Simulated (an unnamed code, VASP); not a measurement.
# HfS2: VASP beside the unnamed code, part 2 of 2

Wanted: the spread between two codes on one cell, functional and k mesh. The cell is taken from a series of VASP runs on this material, whose earlier steps may have relaxed, scaled or displaced it; both programs get it as it stands.

VASP 6.6.1 and the unnamed code.

So far: Starting point; the unnamed code: band structure, HSE06.

### 3. VASP: band structure, HSE06

Level of this step: HSE06; plane waves and PAW (Hf_pv, S) (VASP).

The same cell, functional, mesh and smearing now go to VASP, with its own data sets and cutoff.

Lines of VASP's logs that name or quote its potential files are left out.

The run reads the wave functions of an earlier VASP run, which isn't shown here.

File INCAR:

```
SYSTEM = HfS2
PREC = Accurate
ENCUT = 400
EDIFF = 1E-06
NELM = 100
ISMEAR = 0
SIGMA = 0.02
LREAL = .FALSE.
ALGO = Normal
LHFCALC = .TRUE.
AEXX = 0.25
GGA = PE
HFSCREEN = 0.2
LASPH = .TRUE.
NBANDS = 17
PRECFOCK = Fast
LORBIT = 11
LWAVE = .FALSE.
LCHARG = .FALSE.
KPAR = 4
ISIF = 2
```

File POSCAR:

```
HfS2
1.0
    3.6396640000      0.0000000000      0.0000000000
   -1.8198320000      3.1520420000      0.0000000000
    0.0000000000      0.0000000000      6.0555620000
Hf S
1 2
Direct
    0.0000000000      0.0000000000      0.0000000000
    0.6666670000      0.3333330000      0.7618284402
    0.3333330000      0.6666670000      0.2381715598
```

File KPOINTS:

```
Automatic mesh
0
Gamma
4 4 4
0 0 0
```

File KPOINTS_OPT:

```
Line mode
8
Line-mode
Reciprocal
  0.00000000   0.00000000   0.00000000 GAMMA
  0.50000000   0.00000000   0.00000000 M

  0.50000000   0.00000000   0.00000000 M
  0.33333333   0.33333333   0.00000000 K

  0.33333333   0.33333333   0.00000000 K
  0.00000000   0.00000000   0.00000000 GAMMA

  0.00000000   0.00000000   0.00000000 GAMMA
  0.00000000   0.00000000   0.50000000 A

  0.00000000   0.00000000   0.50000000 A
  0.50000000   0.00000000   0.50000000 L

  0.50000000   0.00000000   0.50000000 L
  0.33333333   0.33333333   0.50000000 H

  0.33333333   0.33333333   0.50000000 H
  0.00000000   0.00000000   0.50000000 A

  0.50000000   0.00000000   0.50000000 L
  0.50000000   0.00000000   0.00000000 M

  0.33333333   0.33333333   0.00000000 K
  0.33333333   0.33333333   0.50000000 H
```

Potentials, in the order of the species: Hf_pv and S (PBE family, release 64).

Run with:

```bash
$ mpirun -np 4 vasp_std
```

Numbers of over 12 decimals in the logs are rounded to 6 here.

The program printed:

```text
[banner, memory and clock lines left out]
running    4 mpi-ranks, on    1 nodes
 distrk:  each k-point on    1 cores,    4 groups
 distr:  one band on    1 cores,    1 groups

 POSCAR found type information on POSCAR HfS
 POSCAR found :  2 types and       3 ions
 LDA part: xc-table for (Slater+PW92), standard interpolation
 found WAVECAR, reading the header
 POSCAR, INCAR and KPOINTS ok, starting setup
 FFT: planning ... GRIDC
 FFT: planning ... GRID_SOFT
 FFT: planning ... GRID
 reading WAVECAR
 the WAVECAR file was read successfully
 initial charge from wavefunction
 entering main loop
       N       E                     dE             d eps       ncg     rms          rms(c)
DAV:   1    -0.269753786779E+02   -0.26975E+02   -0.61107E-01   482   0.436E+00    0.220E+00
DAV:   2    -0.269674149593E+02    0.79637E-02   -0.37316E-02   467   0.127E+00    0.171E+00
DAV:   3    -0.269656207258E+02    0.17942E-02   -0.15524E-02   481   0.703E-01    0.167E+00
DAV:   4    -0.269655441791E+02    0.76547E-04   -0.14667E-03   574   0.252E-01    0.113E+00
DAV:   5    -0.269653387340E+02    0.20545E-03   -0.42441E-04   564   0.106E-01    0.654E-01
DAV:   6    -0.269653276975E+02    0.11037E-04   -0.16047E-04   570   0.638E-02    0.360E-01
DAV:   7    -0.269653217665E+02    0.59310E-05   -0.12402E-05   566   0.234E-02    0.215E-01
DAV:   8    -0.269653201120E+02    0.16545E-05   -0.46860E-06   554   0.136E-02    0.135E-01
DAV:   9    -0.269653202045E+02   -0.92513E-07   -0.89598E-07   396   0.653E-03
   1 F= -.26965320E+02 E0= -.26965320E+02  d E =-.251666E-41
 Start KPOINTS_OPT (optional k-point list driver)
k-point batch [1-13\72]
       N       E                     dE             ncg
DAV:   1    -0.147295659361E+04   -0.76391E+04      466
DAV:   2    -0.285502266364E+04   -0.13821E+04      569
DAV:   3    -0.297057924987E+04   -0.11556E+03      569
DAV:   4    -0.297335122606E+04   -0.27720E+01      568
DAV:   5    -0.297339813159E+04   -0.46906E-01      585
DAV:   6    -0.297339934747E+04   -0.12159E-02      568
DAV:   7    -0.297339938424E+04   -0.36769E-04      560
DAV:   8    -0.297339938564E+04   -0.14087E-05      489
DAV:   9    -0.297339938575E+04   -0.10147E-06      457
[...]
k-point batch [66-72\72]
       N       E                     dE             ncg
DAV:   1     0.325882565998E+04   -0.60220E+04      246
DAV:   2     0.253663423566E+04   -0.72219E+03      302
DAV:   3     0.248561492706E+04   -0.51019E+02      338
DAV:   4     0.248465800191E+04   -0.95693E+00      305
DAV:   5     0.248464352612E+04   -0.14476E-01      313
DAV:   6     0.248464317558E+04   -0.35054E-03      303
DAV:   7     0.248464316531E+04   -0.10270E-04      303
DAV:   8     0.248464316496E+04   -0.34716E-06      246
```

From OUTCAR (step 3):

```text
ion  position               nearest neighbor table
   1  0.000  0.000  0.000-   2 2.55   3 2.55   2 2.55   3 2.55   2 2.55   3 2.55
   2  0.667  0.333  0.762-   1 2.55   1 2.55   1 2.55
   3  0.333  0.667  0.238-   1 2.55   1 2.55   1 2.55

  LATTYP: Found a hexagonal cell.
 ALAT       =     3.6396640000
 C/A-ratio  =     1.6637695128

 Subroutine GETGRP returns: Found 12 space group operations
 (whereof 12 operations were pure point group operations)

The static configuration has the point symmetry D_3d.

 Found     13 irreducible k-points:

   k-points           NKPTS =     13   k-points in BZ     NKDIM =     64   number of bands    NBANDS=     17

   dimension x,y,z NGX =    24 NGY =   24 NGZ =   40
   dimension x,y,z NGXF=    48 NGYF=   48 NGZF=   80

   ENCUT  =  400.0 eV  29.40 Ry    5.42 a.u.   5.94  5.94  9.88*2*pi/ulx,y,z

   NELECT =      22.0000    total number of electrons

 k-points in reciprocal lattice and weights: Automatic mesh
   0.00000000  0.00000000  0.00000000       0.016
   0.25000000 -0.00000000  0.00000000       0.094
   0.50000000 -0.00000000  0.00000000       0.047
   0.25000000  0.25000000  0.00000000       0.094
   0.00000000  0.00000000  0.25000000       0.031
   0.25000000 -0.00000000  0.25000000       0.094
   0.00000000  0.25000000  0.25000000       0.094
   0.50000000 -0.00000000  0.25000000       0.094
   0.25000000  0.25000000  0.25000000       0.188
   0.00000000  0.00000000  0.50000000       0.016
   0.25000000 -0.00000000  0.50000000       0.094
   0.50000000 -0.00000000  0.50000000       0.047
   0.25000000  0.25000000  0.50000000       0.094

  exchange ACFDT corr.  =         0.00000000  see jH, gK, PRB 81, 115126

 average (electrostatic) potential at core
       1 -35.3903       2 -83.8655       3 -83.8655

 E-fermi :   2.4670

 k-point     1 :       0.0000    0.0000    0.0000
  band No.  band energies     occupation
    ...
      7      -0.6827      2.00000
      8      -0.6827      2.00000
      9       2.2623      2.00000
     10       2.2796      2.00000
     11       2.2796      2.00000
     12       5.2679      0.00000
     13       5.2680      0.00000
     14       5.9702      0.00000
     15       8.8770      0.00000
     16       8.8770      0.00000
    ...

 k-point     2 :       0.2500   -0.0000    0.0000
  band No.  band energies     occupation
    ...
      7      -1.2096      2.00000
      8      -0.4912      2.00000
      9      -0.4004      2.00000
     10       1.2678      2.00000
     11       1.8900      2.00000
     12       4.8719      0.00000
     13       6.6028      0.00000
     14       6.8720      0.00000
     15       8.7941      0.00000
     16       9.0461      0.00000
    ...

 k-point     3 :       0.5000   -0.0000    0.0000
  band No.  band energies     occupation
    ...
      7      -0.8796      2.00000
      8      -0.3652      2.00000
      9      -0.2870      2.00000
     10       0.3540      2.00000
     11       0.9297      2.00000
     12       4.4281      0.00000
     13       7.4935      0.00000
     14       7.5116      0.00000
     15       9.7487      0.00000
     16       9.8867      0.00000
    ...

  Total       -0.2834594     -0.2834595     -0.3867514      0.0000000      0.0000000     -0.0000000
  in kB       -6.5372291     -6.5372312     -8.9193806      0.0000000      0.0000000     -0.0000000
  external PRESSURE =      -7.3312803 kB  Pullay stress =       0.0000000 kB

  energy-cutoff  :      400.00
  volume of cell :       69.47
      direct lattice vectors                 reciprocal lattice vectors
     3.639664000  0.000000000  0.000000000     0.274750636  0.158627328  0.000000000
    -1.819832000  3.152042000  0.000000000     0.000000000  0.317254656  0.000000000
     0.000000000  0.000000000  6.055562000     0.000000000  0.000000000  0.165137439

 POSITION                                       TOTAL-FORCE (eV/Angst)
 -----------------------------------------------------------------------------------
      0.00000      0.00000      0.00000        -0.000000      0.000000      0.000000
      1.81983      1.05068      4.61330        -0.000000      0.000000      0.270674
     -0.00000      2.10136      1.44226         0.000000     -0.000000     -0.270674
 -----------------------------------------------------------------------------------
    total drift:                               -0.000001      0.000000      0.000001

  FREE ENERGIE OF THE ION-ELECTRON SYSTEM (eV)
  ---------------------------------------------------
  free  energy   TOTEN  =       -26.9653202045 eV

  energy  without entropy=      -26.9653202045  energy(sigma->0) =      -26.96532020

 total charge
# of ion       s       p       d       tot
------------------------------------------
    1        0.315   6.557   1.341   8.213
    2        1.334   2.454   0.000   3.788
    3        1.334   2.454   0.000   3.788
--------------------------------------------------
tot          2.982  11.465   1.341  15.788

[... 3 further parts left out ...]
```

Harder data sets than Hf_pv exist (the GW ones), and pressures, volumes and forces can shift noticeably with them.

### 4. Side by side

Known differences besides the potentials themselves: exact exchange at q = 0 is treated differently, which shows on coarse meshes; VASP keeps PBE cores, the unnamed code makes them for the functional; the data sets hold 38 valence electrons in the unnamed code (default PAW (the set named soft_2) files) and 22 in VASP; the cutoff is 420 eV in the unnamed code and 400 eV in VASP; VASP takes a coarser grid for exact exchange (PRECFOCK = Fast). Total energies have different zeros and are not compared.

Both answers:

```tsv
quantity	unnamed code	VASP	difference
pressure (GPa)	0.55	-0.73	+1.29
gap over the path points (eV)	2.004	1.982	+0.022
```

Forces (eV/Å; atoms numbered as in POSCAR):

```tsv
atom	unnamed code x, y, z	VASP x, y, z
Hf1	0.000, 0.000, 0.000	0.000, 0.000, 0.000
S2	0.000, 0.000, 0.129	0.000, 0.000, 0.271
S3	0.000, 0.000, -0.129	0.000, 0.000, -0.271
```

Levels at points of the path, from each program's valence-band top (eV; 4 filled, then empty):

```tsv
k (reciprocal lattice)	unnamed code	VASP
0.000 0.000 0.000	-3.00 -0.04 -0.03 -0.03 3.00 3.00 3.71	-2.99 -0.04 -0.03 -0.03 2.96 2.96 3.66
0.429 0.000 0.000	-2.77 -2.67 -1.71 -1.38 2.18 5.14 5.28	-2.77 -2.66 -1.71 -1.37 2.16 5.08 5.23
0.405 0.190 0.000	-2.84 -2.47 -2.33 -1.77 3.25 4.83 4.97	-2.83 -2.46 -2.33 -1.76 3.22 4.79 4.92
0.190 0.190 0.000	-3.36 -2.62 -1.98 -0.78 3.29 3.92 5.36	-3.35 -2.61 -1.98 -0.78 3.26 3.90 5.31
0.048 0.048 0.000	-2.96 -0.55 -0.24 0.00 3.08 3.17 3.83	-2.95 -0.54 -0.24 0.00 3.05 3.14 3.79
0.000 0.000 0.071	-3.00 -0.13 -0.04 -0.04 2.99 2.99 3.73	-2.99 -0.13 -0.03 -0.03 2.96 2.96 3.69
0.000 0.000 0.500	-2.97 -1.74 -0.13 -0.13 2.96 2.96 3.99	-2.96 -1.74 -0.13 -0.13 2.93 2.93 3.94
0.429 0.000 0.500	-2.78 -2.40 -1.20 -1.05 2.05 5.15 5.23	-2.77 -2.40 -1.19 -1.05 2.03 5.09 5.18
0.500 0.000 0.500	-2.81 -2.50 -1.19 -1.02 2.00 5.22 5.31	-2.80 -2.50 -1.18 -1.02 1.98 5.17 5.26
0.381 0.238 0.500	-3.25 -2.48 -2.03 -1.61 3.39 4.64 4.85	-3.24 -2.47 -2.03 -1.62 3.36 4.60 4.81
```

The forces differ by 67 meV/Å r.m.s., which is 52.3 % of the r.m.s. force of 0.13 eV/Å (both taken over all components). Among the levels compared at these points, filled levels agree within 19 meV and empty ones within 59 meV.

### 5. Further runs

Further runs change the set-up of one program: the unnamed code's method, potentials or start, or VASP's data sets, cutoff or form of LDA. The table gives the unnamed code less VASP for each quantity, since a change that brings one quantity closer may part another.

```tsv
run	r.m.s. force difference (meV/Å)	pressure (GPa)	gap over the path points (eV)
as above	67	1.3	0.022
cores kept as stored	64	1.3	0.025
The unnamed code's larger PAW set (cutoff 620 eV)	68	1.3	0.017
norm-conserving potentials (cutoff 789 eV)	82	1.6	0.055
```

Wall times of the further runs, in the table's order: the unnamed code 40 s, the unnamed code 1.9 min and the unnamed code 38 s, on 4 threads of Arm Neoverse V2, shared host.

### 6. Summary of results

```yaml
r_m_s_force_difference_band_structure_hse06: 67 meV/Å
difference_in_pressure_band_structure_hse06: 1.3 GPa
```

In words: The r.m.s. force difference is 67 meV/Å (band structure, HSE06), beyond the 12 meV/Å picked in this series as the mark of a large difference. By the marks of this series, far apart in the band structure, HSE06 pair: the r.m.s. force difference, 67 meV/Å and the difference in pressure, 1.3 GPa. Band structure, HSE06, norm-conserving potentials (cutoff 789 eV): the difference in gap over the path points goes from 0.022 to 0.055 eV. How closely two codes agree says nothing of how well the functional describes the real material.

[Lines on the potential files, build, host, timing and source positions are cut from VASP's logs without a mark.]

[Logs are printed without paths, hosts, clocks, repeated set-up lines and the standing remarks that a program may print on its own settings, such as how far it seeks lower states.]

[Hosts, paths, dates, database ids (printed as entryN), source tags and the programs' standing remarks are cut or masked in the printed files.]
